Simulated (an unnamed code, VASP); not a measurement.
# Be16C7 (V_C): VASP beside the unnamed code, part 2 of 2

Aim: how closely do two programs agree when they are given the same cell, functional and k mesh? The cell is taken from a series of runs on this material, whose earlier steps may have relaxed, scaled, displaced or heated it; both programs get it as it stands.

VASP 6.6.1 and the unnamed code.

So far. Step 2 (VASP: single point, PBE0): The run ends at a pressure of 13.79 GPa, with forces up to 0.085 eV/Å.

In doubt: a hybrid run on one k-point, which bears on gaps, levels and energies.

**3. The unnamed code: single point, PBE0**

Level of this step: the unnamed code beside VASP: Kohn-Sham DFT, plane waves, PBE0 (unnamed code).

The unnamed code runs on its default PAW (the set named soft_2) files.

The same cell, functional and mesh now go to the unnamed code.

The input, input.yaml:

```yaml
crystal:
  checkpoint: "../q0.relax.run"
  host: checkpoint
basis:
  ecutwfc: 420
  xc_grid: 2
hamiltonian:
  xc: pbe0
kpoints:
  mp_grid: { grid: [1, 1, 1] }
scf:
  occupations: { method: fixed }
  max_iter: 60
output:
  forces: true
  charged_corrections:
    epsilon: 6.91
    static_epsilon: 13.71
    defect_position: [0.494447, 0.542776, 0.481268]
  eigenvalues: true
  eigenstates: { localisation: true }
  populations: true
checkpoint:
  read: "../q0.relax.run"
  write: "../q0.hyb.run"
  compress: false
  write_wavefunctions: false
  write_every: 100000
```

Launch:

```sh
> dft run input.yaml --threads 4 --pin off --max-ram 9420MiB --backend cpu --events-out ev --progress --plain --runs-dir out
```

Numbers of over 12 decimals in the logs are rounded to 6 here.

Output:

```text
Warning: checkpoint.read: hamiltonian.xc differs: saved pbe, current pbe0; the SCF iterates under this deck's functional from the saved state
crystal.checkpoint: the structure is that of <dir>, a `relax` run, at its step 34: its result, under pbe at a charge of 0 e; 23 atoms read, 0 with a starting moment; this deck's functional is pbe0; crystal.structure_sha256 for this input is
Engine: dft, aarch64-unknown-linux-gnu
Pseudopotentials: kind: paw
Pseudopotential: Be, paw, valence charge 2, recommended cutoff 420 eV (normal), Be.paw
Pseudopotential: C, paw, valence charge 4, recommended cutoff 420 eV (normal), C.paw
Functional definition: PBE0
  parameter a = 0.25
  parameter kappa = 0.804
  parameter beta = 0.066725
  exchange = (1 - a)*pbe_x(kappa = kappa, mu = beta*pi^2/3) + a*exact_x
  correlation = pbe_c(beta = beta)
davidson cushion auto → on  (no smearing: the cushion is to keep the highest requested band from converging to the state above it; pin scf.eigensolver.cushion to override)
Crystal: 23 atoms, lattice volume = 162.185 Å³
Basis set: ecut = 420 eV, 3143 PW (Γ), exchange–correlation on 90×90×90 points (8 copies of the dense FFT grid, shifted against one another)
Bands: 53, of which v1, the nominal top of the filled ones, is band 30 counted from 1 (29 counted from 0)
Symmetry: 1 space group operations
Space group: P1 (ITA 1), of the structure as read, at distance tolerance 5.5e-5 Å
k-points: 1
Non-local potential: Be, projectors of the file, l = 0: 2, l = 1: 2, l = 2: 1
Non-local potential: C, projectors of the file, l = 0: 2, l = 1: 2, l = 2: 1
PAW form: soft (Blöchl's): semilocal exchange-correlation on the pseudo side does not see the compensation charge
PAW frozen core: Be, regenerated for the run's functional, and the local potential with it (the file was generated under x = pbe(κ = 0.804, μ = 0.219515), c = pbe(β = 0.066725))
PAW frozen core: C, regenerated for the run's functional, and the local potential with it (the file was generated under x = pbe(κ = 0.804, μ = 0.219515), c = pbe(β = 0.066725))
PAW one-centre angular grid: Be, 110 points (default); XC on 64 Gauss nodes
PAW one-centre angular grid: C, 110 points (default); XC on 64 Gauss nodes
Initial density: read from a saved state, or passed on in memory by an earlier SCF of this step, an earlier step, the calling program or the single point that the run made first
Initial wavefunctions: pseudopotential atomic-orbital guess
Functional: x = pbe(κ = 0.804, μ = 0.219515), c = pbe(β = 0.066725), warm-up for x = 0.75 pbe(κ = 0.804, μ = 0.219515) + 0.25 exact, c = pbe(β = 0.066725)
iter 1 solved again at ethr=1.03e-7 eV; its pass at ethr=1.00e-1 eV (dr2=6.21e-5 eV) is discarded
SCF iter   1: F=—  HF=-3232.226852 eV  |F-HF|=—  |Δ(HF+E_count)|=         —  Δρ=1.42e-4  dr2=2.08e-5  ethr=1.03e-7  ⟨swp⟩=8.0  Hψ=519  notcnv=0
preconditioner: auto → none  [insulator: Δε(μ)=1.255 eV  Ē_g=11.379 eV  n_scr=26 (ndim 8)  ℏωp=22.6 eV  f_vac=0.000]
SCF iter   2: F=-3232.226843 eV  HF=-3232.226845 eV  |F-HF|=1.97e-6  |Δ(HF+E_count)|=   7.07e-6  Δρ=6.18e-5  dr2=3.97e-6  ethr=3.46e-8  ⟨swp⟩=2.0  Hψ=117  notcnv=0
SCF 1 stopped early in 2 iterations: F = -3232.226843 eV  dr2 = 3.97e-6
  greatest PAW one-centre occupation: 0.637 electrons in one spin orbital (limit 2), on the C atom at site 20 (counted from 0), in its partial waves of l = 0
Initial density: handed on by an earlier stage of this run
Initial wavefunctions: those handed on with the density
Functional: x = 0.75 pbe(κ = 0.804, μ = 0.219515) + 0.25 exact, c = pbe(β = 0.066725)
Exchange kernel: α = 0.2500, full range, Wigner–Seitz truncation, v(0) = 1030.9851 eV·Å³, q-mesh 1×1×1, nearest image of the exchange supercell L = 6.12 Å, pair-density grid 24×24×24, without the augmentation charges, whose exchange is taken in its separable form (sized by the pseudopotential files, 36×36×36 at the most)
Frozen-core exchange: fock
SCF iter   1: F=—  HF=-3236.280991 eV  |F-HF|=—  |Δ(HF+E_count)|=         —  Δρ=5.01e-3  dr2=2.54e-2  ethr=6.61e-8  ⟨swp⟩=9.0  Hψ=359  notcnv=0
preconditioner: auto → none  [insulator: Δε(μ)=2.820 eV  Ē_g=13.971 eV  n_scr=26 (ndim 8)  ℏωp=22.6 eV  f_vac=0.000]
SCF iter   2: F=—  HF=-3236.271905 eV  |F-HF|=—  |Δ(HF+E_count)|=   9.09e-3  Δρ=2.38e-3  dr2=7.53e-3  ethr=6.61e-8  ⟨swp⟩=5.0  Hψ=241  notcnv=0
SCF iter   3: F=—  HF=-3236.292247 eV  |F-HF|=—  |Δ(HF+E_count)|=   2.03e-2  Δρ=1.06e-3  dr2=2.87e-3  ethr=6.61e-8  ⟨swp⟩=5.0  Hψ=234  notcnv=0
SCF iter   4: F=—  HF=-3236.291356 eV  |F-HF|=—  |Δ(HF+E_count)|=   8.91e-4  Δρ=2.39e-4  dr2=3.30e-4  ethr=6.61e-8  ⟨swp⟩=5.0  Hψ=221  notcnv=0
SCF iter   5: F=—  HF=-3236.291963 eV  |F-HF|=—  |Δ(HF+E_count)|=   6.07e-4  Δρ=1.65e-4  dr2=6.99e-5  ethr=6.61e-8  ⟨swp⟩=4.0  Hψ=176  notcnv=0
SCF iter   6: F=—  HF=-3236.292040 eV  |F-HF|=—  |Δ(HF+E_count)|=   7.66e-5  Δρ=1.22e-4  dr2=3.56e-5  ethr=6.54e-8  ⟨swp⟩=3.0  Hψ=118  notcnv=0
iter 7 solved again at ethr=1.56e-9 eV; its pass at ethr=5.31e-8 eV (dr2=9.37e-7 eV) is discarded
SCF iter   7: F=-3236.292037 eV  HF=-3236.292038 eV  |F-HF|=9.08e-7  |Δ(HF+E_count)|=   1.62e-6  Δρ=1.96e-5  dr2=1.61e-6  ethr=1.56e-9  ⟨swp⟩=3.0  Hψ=273  notcnv=0
SCF 2 stopped early in 7 iterations: F = -3236.292037 eV  dr2 = 1.61e-6
  Residual-converged pass: ⟨swp⟩=3.0  Hψ=107  notcnv=0  max |occ|·‖R‖ = 5.4e-6 eV (tolerance 6.7e-6 eV)  dr2=1.61e-6  dr2_onsite=7.46e-9  max |Δocc| = 0.0e0
  greatest PAW one-centre occupation: 0.640 electrons in one spin orbital (limit 2), on the C atom at site 20 (counted from 0), in its partial waves of l = 0
hybrid outer 1: dexx = +2.593e-2 eV, tail = 6.49e-6 eV
Exchange kernel: α = 0.2500, full range, Wigner–Seitz truncation, v(0) = 1030.9851 eV·Å³, q-mesh 1×1×1, nearest image of the exchange supercell L = 6.12 Å, pair-density grid 24×24×24, without the augmentation charges, whose exchange is taken in its separable form (sized by the pseudopotential files, 36×36×36 at the most)
Frozen-core exchange: fock
SCF iter   1: F=—  HF=-3236.292057 eV  |F-HF|=—  |Δ(HF+E_count)|=         —  Δρ=2.72e-5  dr2=1.65e-6  ethr=5.41e-8  ⟨swp⟩=2.0  Hψ=117  notcnv=0
preconditioner: auto → none  [insulator: Δε(μ)=2.825 eV  Ē_g=13.962 eV  n_scr=26 (ndim 8)  ℏωp=22.6 eV  f_vac=0.000]
SCF iter   2: F=—  HF=-3236.292057 eV  |F-HF|=—  |Δ(HF+E_count)|=   4.48e-7  Δρ=6.78e-6  dr2=9.42e-8  ethr=2.62e-9  ⟨swp⟩=3.0  Hψ=142  notcnv=0
SCF iter   3: F=—  HF=-3236.292057 eV  |F-HF|=—  |Δ(HF+E_count)|=   6.48e-8  Δρ=4.57e-6  dr2=4.05e-8  ethr=1.31e-10  ⟨swp⟩=4.0  Hψ=171  notcnv=0
SCF iter   4: F=-3236.292057 eV  HF=-3236.292057 eV  |F-HF|=2.54e-9  |Δ(HF+E_count)|=   1.18e-8  Δρ=1.67e-6  dr2=4.39e-9  ethr=6.14e-11  ⟨swp⟩=3.0  Hψ=120  notcnv=0
SCF 3 converged in 4 iterations: F = -3236.292057 eV  dr2 = 4.39e-9
  Residual-converged pass: ⟨swp⟩=3.0  Hψ=113  notcnv=0  max |occ|·‖R‖ = 1.1e-6 eV (tolerance 1.5e-6 eV)  dr2=4.16e-9  dr2_onsite=6.08e-11  max |Δocc| = 0.0e0
hybrid outer 2: dexx = +2.486e-7 eV, tail = 9.14e-9 eV, Δε = 1.33e-3 eV (about 6.61e-5 eV left of the loop's levels), ΔF = 1.71e-3 eV/Å (tail 1.97e-4)
WARN: the filled states extend beyond the cell (their overlap across the Brillouin zone is 0.036, against 0 in a metal and nearly 1 for localised states). With one k-point a hybrid's gap, moments and forces can then be wrong. Use a denser k-mesh, or a larger cell for a defect
hybrid SCF converged: 2 outer / 11 inner (+2 warm-up), last move |dexx| = 2.49e-7 eV, tail = 9.14e-9 eV
Stability not checked: this state was not tested for a lower state beside it, because the functional holds exact exchange (a hybrid, or Hartree-Fock), whose exchange loop this test does not read (fock_operator; see scf.lower_state_search)
Free energy (F): -3236.292057 eV
Frozen-core exchange: fock
Harris-Foulkes:  -3236.292057 eV  (|F-HF|=2.54e-9)
Internal energy: -3236.292057 eV  (E = F + TS)
E sigma→0 (E₀):  -3236.292057 eV
Fermi energy:    8.137393 eV
--- Per-component energies (eV) ---
  E_band       = 87.386437
  E_kinetic    = 1025.762473
  E_local      = -847.707843  (includes V_loc(G=0)·N_el)
  E_nonlocal   = 253.169399
  E_hartree    = 296.943730
  E_xc         = -521.103853
  E_vxc        = -600.840692  (∫ρ·V_xc dr)
  E_exx        = -135.030879  (= α·E_x^exact, valence–valence)
  E_paw        = -1666.813261  (= ΣΔE_a)
  E_vpaw       = -66.821485  (= ΣTr[D̂ρ^β])
  E_aug_tail   = 0.000050  (compensation charges beyond the density's cutoff)
  E_ewald      = -1641.253553
  E_core_change = -0.258314  (= ΣΔE_core)
  E_smearing   = -0.000000  (= −TS)
  E_closure    = -0.000006  (closes the sum)
  Σ components = -3236.292057   (vs F -3236.292057, Δ=0.00e0)
--- Forces (eV/Å), atoms counted from 1 ---
  atom   1  Be    -0.02715107    -0.12383284    -0.04756250
  atom   2  Be    -0.00294133    -0.04645495    -0.08296553
  atom   3  C     -0.04060293     0.03995888    -0.01732417
  atom   4  Be     0.02062194     0.07231617    -0.06691970
  atom   5  Be     0.05110290     0.02447814     0.00165321
  atom   6  C     -0.00338889    -0.00752286    -0.00439795
  atom   7  Be     0.08117828    -0.00332440     0.03112760
  atom   8  Be    -0.01355832     0.02385439     0.01704882
  atom   9  C      0.01892253    -0.01565209     0.00021203
  atom  10  Be    -0.02944933    -0.00437327     0.01802030
  atom  11  Be     0.03086844    -0.07035074    -0.01114902
  atom  12  C      0.03078547    -0.00766801     0.05418706
  atom  13  Be    -0.06145824     0.02712139     0.05284461
  atom  14  Be     0.00586736    -0.06213106    -0.01512226
  atom  15  C      0.00105981    -0.03287326     0.01748154
  atom  16  Be    -0.00727704     0.08136752     0.01725087
  atom  17  Be    -0.04577051     0.05070442    -0.01252363
  atom  18  C     -0.03919134     0.02716077     0.03176015
  atom  19  Be     0.00144339     0.04071357    -0.04319761
  atom  20  Be    -0.05541084    -0.01920448     0.04562245
  atom  21  C      0.00327907     0.01764396    -0.00523563
  atom  22  Be     0.01933893    -0.03901759    -0.00173408
  atom  23  Be     0.06168755     0.02707758     0.02084483
  max |Σ_I F_I| component: 7.86e-5 eV/Å
--- Band table (eV) ---
  k-point 0: bands = [... 26 lower, 6.4337, 6.6679, 7.1503, 8.1374, 10.9624, 11.4586, 13.2963, 13.4430, ... 19 higher]
--- Löwdin populations: 23 sites ---
  site symbol       q [e]
     0     Be      0.6319
     1     Be      0.6280
     2      C      6.3332
     3     Be      0.9073
     4     Be      0.5267
     5      C      6.3519
     6     Be      0.6317
     7     Be      0.6070
     8      C      6.3191
     9     Be      0.5254
    10     Be      0.6184
    11      C      6.3186
    12     Be      0.7022
    13     Be      0.6169
    14      C      6.3255
    15     Be      0.6468
    16     Be      0.5732
    17      C      6.3126
    18     Be      0.5996
    19     Be      0.5424
    20      C      6.3285
    21     Be      0.4987
    22     Be      0.6943
  spilling = 0.096002 (of n_electrons = 60.000000)
```

It took 2.8 s on 4 threads of Arm Neoverse V1, shared host; peak memory 0.42 GiB.

**4. Differences**

Known differences besides the potentials themselves: exact exchange at q = 0 is treated differently, which shows on coarse meshes; VASP keeps PBE cores, the unnamed code makes them for the functional; fixed occupations in the unnamed code, narrow Gaussian smearing in VASP; the cutoff is 420 eV in the unnamed code and 520 eV in VASP (PREC = Accurate, projectors in real space); VASP takes a coarser grid for exact exchange (PRECFOCK = Fast). Total energies have different zeros and are not compared.

The two programs side by side:

| quantity | unnamed code | VASP | difference |
| --- | --- | --- | --- |
| gap on the k mesh (eV) | 2.825 | 3.135 | -0.310 |

Forces on 7 of the 23 atoms, those with the largest forces and the largest differences (eV/Å; atoms numbered as in POSCAR):

| atom | unnamed code x, y, z | VASP x, y, z |
| --- | --- | --- |
| Be1 | -0.027, -0.124, -0.048 | -0.017, -0.078, -0.029 |
| Be2 | -0.003, -0.046, -0.083 | -0.004, -0.028, -0.057 |
| Be3 | 0.021, 0.072, -0.067 | 0.013, 0.024, -0.049 |
| Be5 | 0.081, -0.003, 0.031 | 0.050, 0.002, 0.014 |
| Be8 | 0.031, -0.070, -0.011 | 0.018, -0.045, -0.001 |
| Be9 | -0.061, 0.027, 0.053 | -0.033, 0.022, 0.037 |
| Be11 | -0.007, 0.081, 0.017 | 0.009, 0.067, 0.031 |

The forces differ by 16 meV/Å r.m.s., which is 60.0 % of the r.m.s. force of 0.027 eV/Å (both taken over all components). A gap on the mesh is an upper bound, since the band edges may lie between its points.

**5. Summary of results**

```
r.m.s. force difference (single point, PBE0)         : 16 meV/Å
difference in gap on the k mesh (single point, PBE0) : -0.31 eV
```

What this shows: The difference in gap on the k mesh is -0.31 eV (single point, PBE0), beyond the 0.08 eV picked in this series as the mark of a large difference. By the marks of this series, far apart in the single point, PBE0 pair: the r.m.s. force difference, 16 meV/Å and the difference in gap on the k mesh, -0.31 eV. What causes the difference of the single point, PBE0 pair stays open here. How closely two codes agree says nothing of how well the functional describes the real material.

[Lines on the potential files, build, host, timing and source positions are cut from VASP's logs without a mark.]

[Logs are printed without paths, hosts, clocks, repeated set-up lines and the standing remarks that a program may print on its own settings, such as how far it seeks lower states.]

[Hosts, paths, dates, database ids (printed as entryN), source tags and the programs' standing remarks are cut or masked in the printed files.]

[VASP runs that did not converge can be left out without a line of their own.]
